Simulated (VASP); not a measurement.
# CuPd (Skaergaardite) in VASP: notebook, part 2 of 2

VASP 6.6.1. The steps go on from the part before.

**5. Single point, PBEsol**

File INCAR:

```
SYSTEM = CuPd
PREC = Accurate
ENCUT = 520
EDIFF = 1E-6
ISMEAR = 0
SIGMA = 0.1
LREAL = .False.
LASPH = .True.
NELM = 80
ALGO = Normal
ISIF = 2
LWAVE = .False.
LCHARG = .False.
GGA = PS
NBANDS = 18
```

File KPOINTS:

```
regular mesh
0
Gamma
  5 5 5
  0 0 0
```

File POSCAR:

```
CuPd
1.0
    2.9880000000      0.0000000000      0.0000000000
    0.0000000000      2.9880000000      0.0000000000
    0.0000000000      0.0000000000      2.9880000000
Cu Pd
1 1
Direct
    0.0000000000      0.0000000000      0.0167336011
    0.5000000000      0.5000000000      0.5000000000
```

Potentials or basis: VASP PAW PBE potentials, release 64 (Cu, Pd).

Run with:

```
cat potpaw_PBE.64/Cu/POTCAR potpaw_PBE.64/Pd/POTCAR > POTCAR
mpirun -np 1 vasp_std > vasp.out
```

OUTCAR:

```text
SYSTEM = CuPd
   PREC = Accurate
   ENCUT = 520
   EDIFF = 1E-6
   ISMEAR = 0
   LREAL = .False.
   LASPH = .True.
   NELM = 80
   ISIF = 2
   GGA = PS

 ion  position               nearest neighbor table
   1  0.000  0.000  0.017-   2 2.56   2 2.56   2 2.56   2 2.56   2 2.62   2 2.62   2 2.62   2 2.62

   2  0.500  0.500  0.500-   1 2.56   1 2.56   1 2.56   1 2.56   1 2.62   1 2.62   1 2.62   1 2.62

  LATTYP: Found a simple cubic cell.
 ALAT       =     2.9880000000

  Lattice vectors:

 A1 = (   2.9880000000,   0.0000000000,   0.0000000000)
 A2 = (   0.0000000000,   2.9880000000,   0.0000000000)
 A3 = (   0.0000000000,   0.0000000000,   2.9880000000)

Analysis of symmetry for initial positions (statically):
=====================================================================
 Subroutine PRICEL returns:
 Original cell was already a primitive cell.

 Routine SETGRP: Setting up the symmetry group for a
 simple cubic supercell.

 Subroutine GETGRP returns: Found  8 space group operations
 (whereof  8 operations were pure point group operations)
 out of a pool of 48 trial point group operations.

The static configuration has the point symmetry C_4v.

Analysis of symmetry for dynamics (positions and initial velocities):
=====================================================================
 Subroutine PRICEL returns:
 Original cell was already a primitive cell.

 Routine SETGRP: Setting up the symmetry group for a
 simple cubic supercell.

 Subroutine GETGRP returns: Found  8 space group operations
 (whereof  8 operations were pure point group operations)
 out of a pool of 48 trial point group operations.

The dynamic configuration has the point symmetry C_4v.

 Subroutine INISYM returns: Found  8 space group operations
 (whereof  8 operations are pure point group operations),
 and found     1 'primitive' translations

----------------------------------------------------------------------------------------

                                     Primitive cell

  volume of cell :      26.6773

  direct lattice vectors                    reciprocal lattice vectors
     2.988000000  0.000000000  0.000000000     0.334672021  0.000000000  0.000000000
     0.000000000  2.988000000  0.000000000     0.000000000  0.334672021  0.000000000
     0.000000000  0.000000000  2.988000000     0.000000000  0.000000000  0.334672021

  length of vectors
     2.988000000  2.988000000  2.988000000     0.334672021  0.334672021  0.334672021

  position of ions in fractional coordinates (direct lattice)
     0.000000000  0.000000000  0.016733601
     0.500000000  0.500000000  0.500000000

  ion indices of the primitive-cell ions
   primitive index   ion index
                 1           1
                 2           2

----------------------------------------------------------------------------------------

 KPOINTS: regular mesh

Automatic generation of k-mesh.
 Grid dimensions read from file:
 generate k-points for:    5    5    5

 Generating k-lattice:

  Cartesian coordinates                     Fractional coordinates (reciprocal lattice)
     0.066934404  0.000000000  0.000000000     0.200000000  0.000000000  0.000000000
     0.000000000  0.066934404  0.000000000     0.000000000  0.200000000  0.000000000
     0.000000000  0.000000000  0.066934404     0.000000000  0.000000000  0.200000000

  Length of vectors
     0.066934404  0.066934404  0.066934404

  Shift w.r.t. Gamma in fractional coordinates (k-lattice)
     0.000000000  0.000000000  0.000000000

 Subroutine IBZKPT returns following result:
 ===========================================

 Found     18 irreducible k-points:

 Following reciprocal coordinates:
            Coordinates               Weight
  0.000000  0.000000  0.000000      1.000000
  0.200000  0.000000  0.000000      4.000000
  0.000000  0.000000  0.200000      2.000000
  0.400000  0.000000  0.000000      4.000000
  0.000000  0.000000  0.400000      2.000000
  0.200000  0.200000  0.000000      4.000000
[... 10 lines left out ...]
  0.200000  0.400000  0.400000     16.000000
  0.400000  0.400000  0.400000      8.000000
   k-points           NKPTS =     18   k-points in BZ     NKDIM =     18   number of bands    NBANDS=     18
   number of dos      NEDOS =    301   number of ions     NIONS =      2
   total plane-waves  NPLWV =  13824
   dimension x,y,z NGX =    24 NGY =   24 NGZ =   24
   dimension x,y,z NGXF=    48 NGYF=   48 NGZF=   48
   ions per type =               1   1
   NGX,Y,Z   is equivalent  to a cutoff of  13.35, 13.35, 13.35 a.u.
   NGXF,Y,Z  is equivalent  to a cutoff of  26.71, 26.71, 26.71 a.u.
 SYSTEM =  CuPd
   PREC   = accura    normal or accurate (medium, high low for compatibility)
   ISTART =      0    job   : 0-new  1-cont  2-samecut
   ICHARG =      2    charge: 1-file 2-atom 10-const
   ISPIN  =      1    spin polarized calculation?
   LNONCOLLINEAR =      F non collinear calculations
   LSORBIT =      F    spin-orbit coupling
   LASPH  =      T    aspherical Exc in radial PAW
   ENCUT  =  520.0 eV  38.22 Ry    6.18 a.u.   5.56  5.56  5.56*2*pi/ulx,y,z
   NELM   =     80;   NELMIN=  2; NELMDL= -5     # of ELM steps
   EDIFF  = 0.1E-05   stopping-criterion for ELM
   LREAL  =      F    real-space projection
   EDIFFG = 0.1E-04   stopping-criterion for IOM
   NSW    =      0    number of steps for IOM
   IBRION =     -1    ionic relax: 0-MD 1-quasi-New 2-CG
   NFREE  =      0    steps in history (QN), initial steepest desc. (CG)
   ISIF   =      2    stress and relaxation
   ISYM   =      2    0-nonsym 1-usesym 2-fastsym
   POTIM  = 0.5000    time-step for ionic-motion
   TEBEG  =    0.0;   TEEND  =   0.0 temperature during run
   PSTRESS=    0.0 pullay stress
   NELECT =      21.0000    total number of electrons
   NUPDOWN=      -1.0000    fix difference up-down
   EMIN   =  10.00;   EMAX   =-10.00  energy-range for DOS
   EFERMI =   0.00;   METHOD = LEGACY
   ISMEAR =     0;   SIGMA  =   0.10  broadening in eV -4-tet -1-fermi 0-gaus
   EFERMI_NEDOS =   21; number of points for ismear=-14 and -15
   IALGO  =     38    algorithm
   IMIX   =      4    mixing-type and parameters
     AMIX     =   0.40;   BMIX     =  1.00
     AMIX_MAG =   1.60;   BMIX_MAG =  1.00
  volume/ion in A,a.u.               =      13.34        90.01
  Fermi-wavevector in a.u.,A,eV,Ry     =   1.511590  2.856491 31.088010  2.284904
  Thomas-Fermi vector in A             =   2.621627
   LORBIT       =      0    0 simple, 1 ext, 2 COOP (PROOUT), +10 PAW based schemes
   GGA     = PS    functional components
   LHFCALC =     F    Hartree Fock is set to
   AEXX    =    0.0000 exact exchange contribution
   IVDW    =     0    specifies the selected vdW correction
   LEPSILON=     F    determine dielectric tensor
   LRPA    =     F    only Hartree local field effects (RPA)
 non-spin polarized calculation
 Gauss-broadening in eV      SIGMA  =   0.10
  energy-cutoff  :      520.00
  volume of cell :       26.68
 maximum number of plane-waves:       739
 NGX is ok and might be reduce to    24
   NGX = 11   NGY = 11   NGZ = 11

 number of electron      21.0000018 magnetization

 Free energy of the ion-electron system (eV)
  ---------------------------------------------------
  ext. energy  EPLUGINS =         0.00000000
  ---------------------------------------------------
  free energy    TOTEN  =       -10.47034069 eV

  energy without entropy =      -10.46254531  energy(sigma->0) =      -10.46644300

 E-fermi :   8.1335     XC(G=0): -13.1338

 val. band max:        8.1272056190   @ k =   0.0000   0.4000   0.4000
 cond. band min:       8.3965527438   @ k =   0.4000   0.2000   0.2000
 fundamental gap:      0.2693471248
 Fermi energy:         8.1335275238

 k-point     1 :       0.0000    0.0000    0.0000
  band No.  band energies     occupation
      1       0.3703      2.00000
      2       3.6367      2.00000
      3       3.6461      2.00000
      4       5.6894      2.00000
      5       5.7012      2.00000
      6       5.7012      2.00000
[... 10 lines left out ...]
     17      25.0784      0.00000
     18      30.2297      0.00000
[... 337 lines left out ...]
 k-point    18 :       0.4000    0.4000    0.4000
  band No.  band energies     occupation
      1       4.0642      2.00000
      2       4.4015      2.00000
      3       4.4051      2.00000
      4       5.4503      2.00000
      5       5.4834      2.00000
      6       5.4835      2.00000
[... 10 lines left out ...]
     17      19.1832      0.00000
     18      22.7018      0.00000

------------------------ aborting loop because EDIFF is reached ----------------------------------------

  FORCE on cell =-STRESS in cart. coord.  units (eV):
  Direction    XX          YY          ZZ          XY          YZ          ZX
  --------------------------------------------------------------------------------------
  -------------------------------------------------------------------------------------
  Total       -0.7845042     -0.7845042     -0.8186903      0.0000000      0.0000000      0.0000000
  in kB      -47.1155296    -47.1155296    -49.1686708      0.0000000      0.0000000      0.0000000
  external PRESSURE =     -47.7999100 kB  Pullay stress =       0.0000000 kB

 VOLUME and BASIS-vectors are now :
 -----------------------------------------------------------------------------
  energy-cutoff  :      520.00
  volume of cell :       26.68
      direct lattice vectors                 reciprocal lattice vectors
     2.988000000  0.000000000  0.000000000     0.334672021  0.000000000  0.000000000
     0.000000000  2.988000000  0.000000000     0.000000000  0.334672021  0.000000000
     0.000000000  0.000000000  2.988000000     0.000000000  0.000000000  0.334672021

 POSITION                                       TOTAL-FORCE (eV/Angst)
 -----------------------------------------------------------------------------------
      0.00000      0.00000      0.05000         0.000000      0.000000     -0.313172
      1.49400      1.49400      1.49400         0.000000     -0.000000      0.313172
 -----------------------------------------------------------------------------------
    total drift:                                0.000000      0.000000      0.001117

  FREE ENERGIE OF THE ION-ELECTRON SYSTEM (eV)
  ---------------------------------------------------
  free  energy   TOTEN  =       -10.4703406921 eV

  energy  without entropy=      -10.4625453119  energy(sigma->0) =      -10.46644300
```

stdout:

```text
POSCAR found type information on POSCAR CuPd
 POSCAR found :  2 types and       2 ions
 scaLAPACK will be used
 -----------------------------------------------------------------------------
|                                                                             |
|                                                                             |
|     You enforced a specific xc type in the INCAR file but a different       |
|     I HOPE YOU KNOW WHAT YOU ARE DOING!                                     |
|                                                                             |
 -----------------------------------------------------------------------------

 LDA part: xc-table for (Slater+PW92), standard interpolation
 POSCAR, INCAR and KPOINTS ok, starting setup
 FFT: planning ... GRIDC
 FFT: planning ... GRID_SOFT
 FFT: planning ... GRID
 WAVECAR not read
 entering main loop
```

Wall time 9 s (1 thread of Intel Xeon 6975P-C, shared host); peak memory 0.14 GiB.

What came out:

* Free energy: -10.4703 eV
* Pressure: -4.8 GPa
* Largest force: 0.313 eV/Å

Forces in eV/Å, atoms in the order of the input:
```
Cu   0.000  0.000 -0.313
Pd   0.000  0.000  0.313
```

Caveat: the k points lie up to 0.42 Å⁻¹ apart; the PAW data sets were made with another functional, which shifts forces and pressure a little.

**6. Single point, PBEsol**

File INCAR:

```
  PREC = Accurate
  ENCUT = 520
  EDIFF = 1E-6
  ISMEAR = 0
  SIGMA = 0.1
  LREAL = False
  LASPH = True
  NELM = 80
  ALGO = Normal
  ISIF = 2
  LWAVE = False
  LCHARG = True
  GGA = PS
  LELF = True
  LVHAR = True
  NBANDS = 18
```

File KPOINTS:

```
regular mesh
0
Gamma
  5 5 5
```

Edit POSCAR of step 5 so:

```diff
@@ -8,3 +8,3 @@
 Direct
-    0.0000000000      0.0000000000      0.0167336011
+    0.0000000000      0.0000000000      0.0334672021
     0.5000000000      0.5000000000      0.5000000000
```

Potentials or basis: VASP PAW PBE potentials, release 64 (Cu, Pd).

Run with:

```
cat potpaw_PBE.64/Cu/POTCAR potpaw_PBE.64/Pd/POTCAR > POTCAR
mpirun -np 1 vasp_std > vasp.out
```

It took 8.5 s on 1 thread of Intel Xeon 6975P-C, shared host; peak memory 0.14 GiB.

The run converged. Its results:

```
Free energy   : -10.4469 eV
Pressure      : -4.2 GPa
Largest force : 0.623 eV/Å
```

Forces on the atoms (eV/Å):
```
Cu   0.000  0.000 -0.623
Pd   0.000  0.000  0.623
```

Stress tensor (GPa, compression positive):
```
-3.90  0.00  0.00
 0.00 -3.90  0.00
 0.00  0.00 -4.73
```

Levels at points of the mesh, in eV from the Fermi level:
| k point | band 7 | band 8 | band 9 | band 10 | band 11 | band 12 | band 13 | band 14 | band 15 | band 16 |
| --- | --- | --- | --- | --- | --- | --- | --- | --- | --- | --- |
| (0.00, 0.00, 0.00) | -1.14 | -1.10 | -0.15 | -0.15 | -0.11 | 8.96 | 8.96 | 9.03 | 15.97 | 16.01 |

Caveat: the k points lie up to 0.42 Å⁻¹ apart; the PAW data sets were made with another functional, which shifts forces and pressure a little.
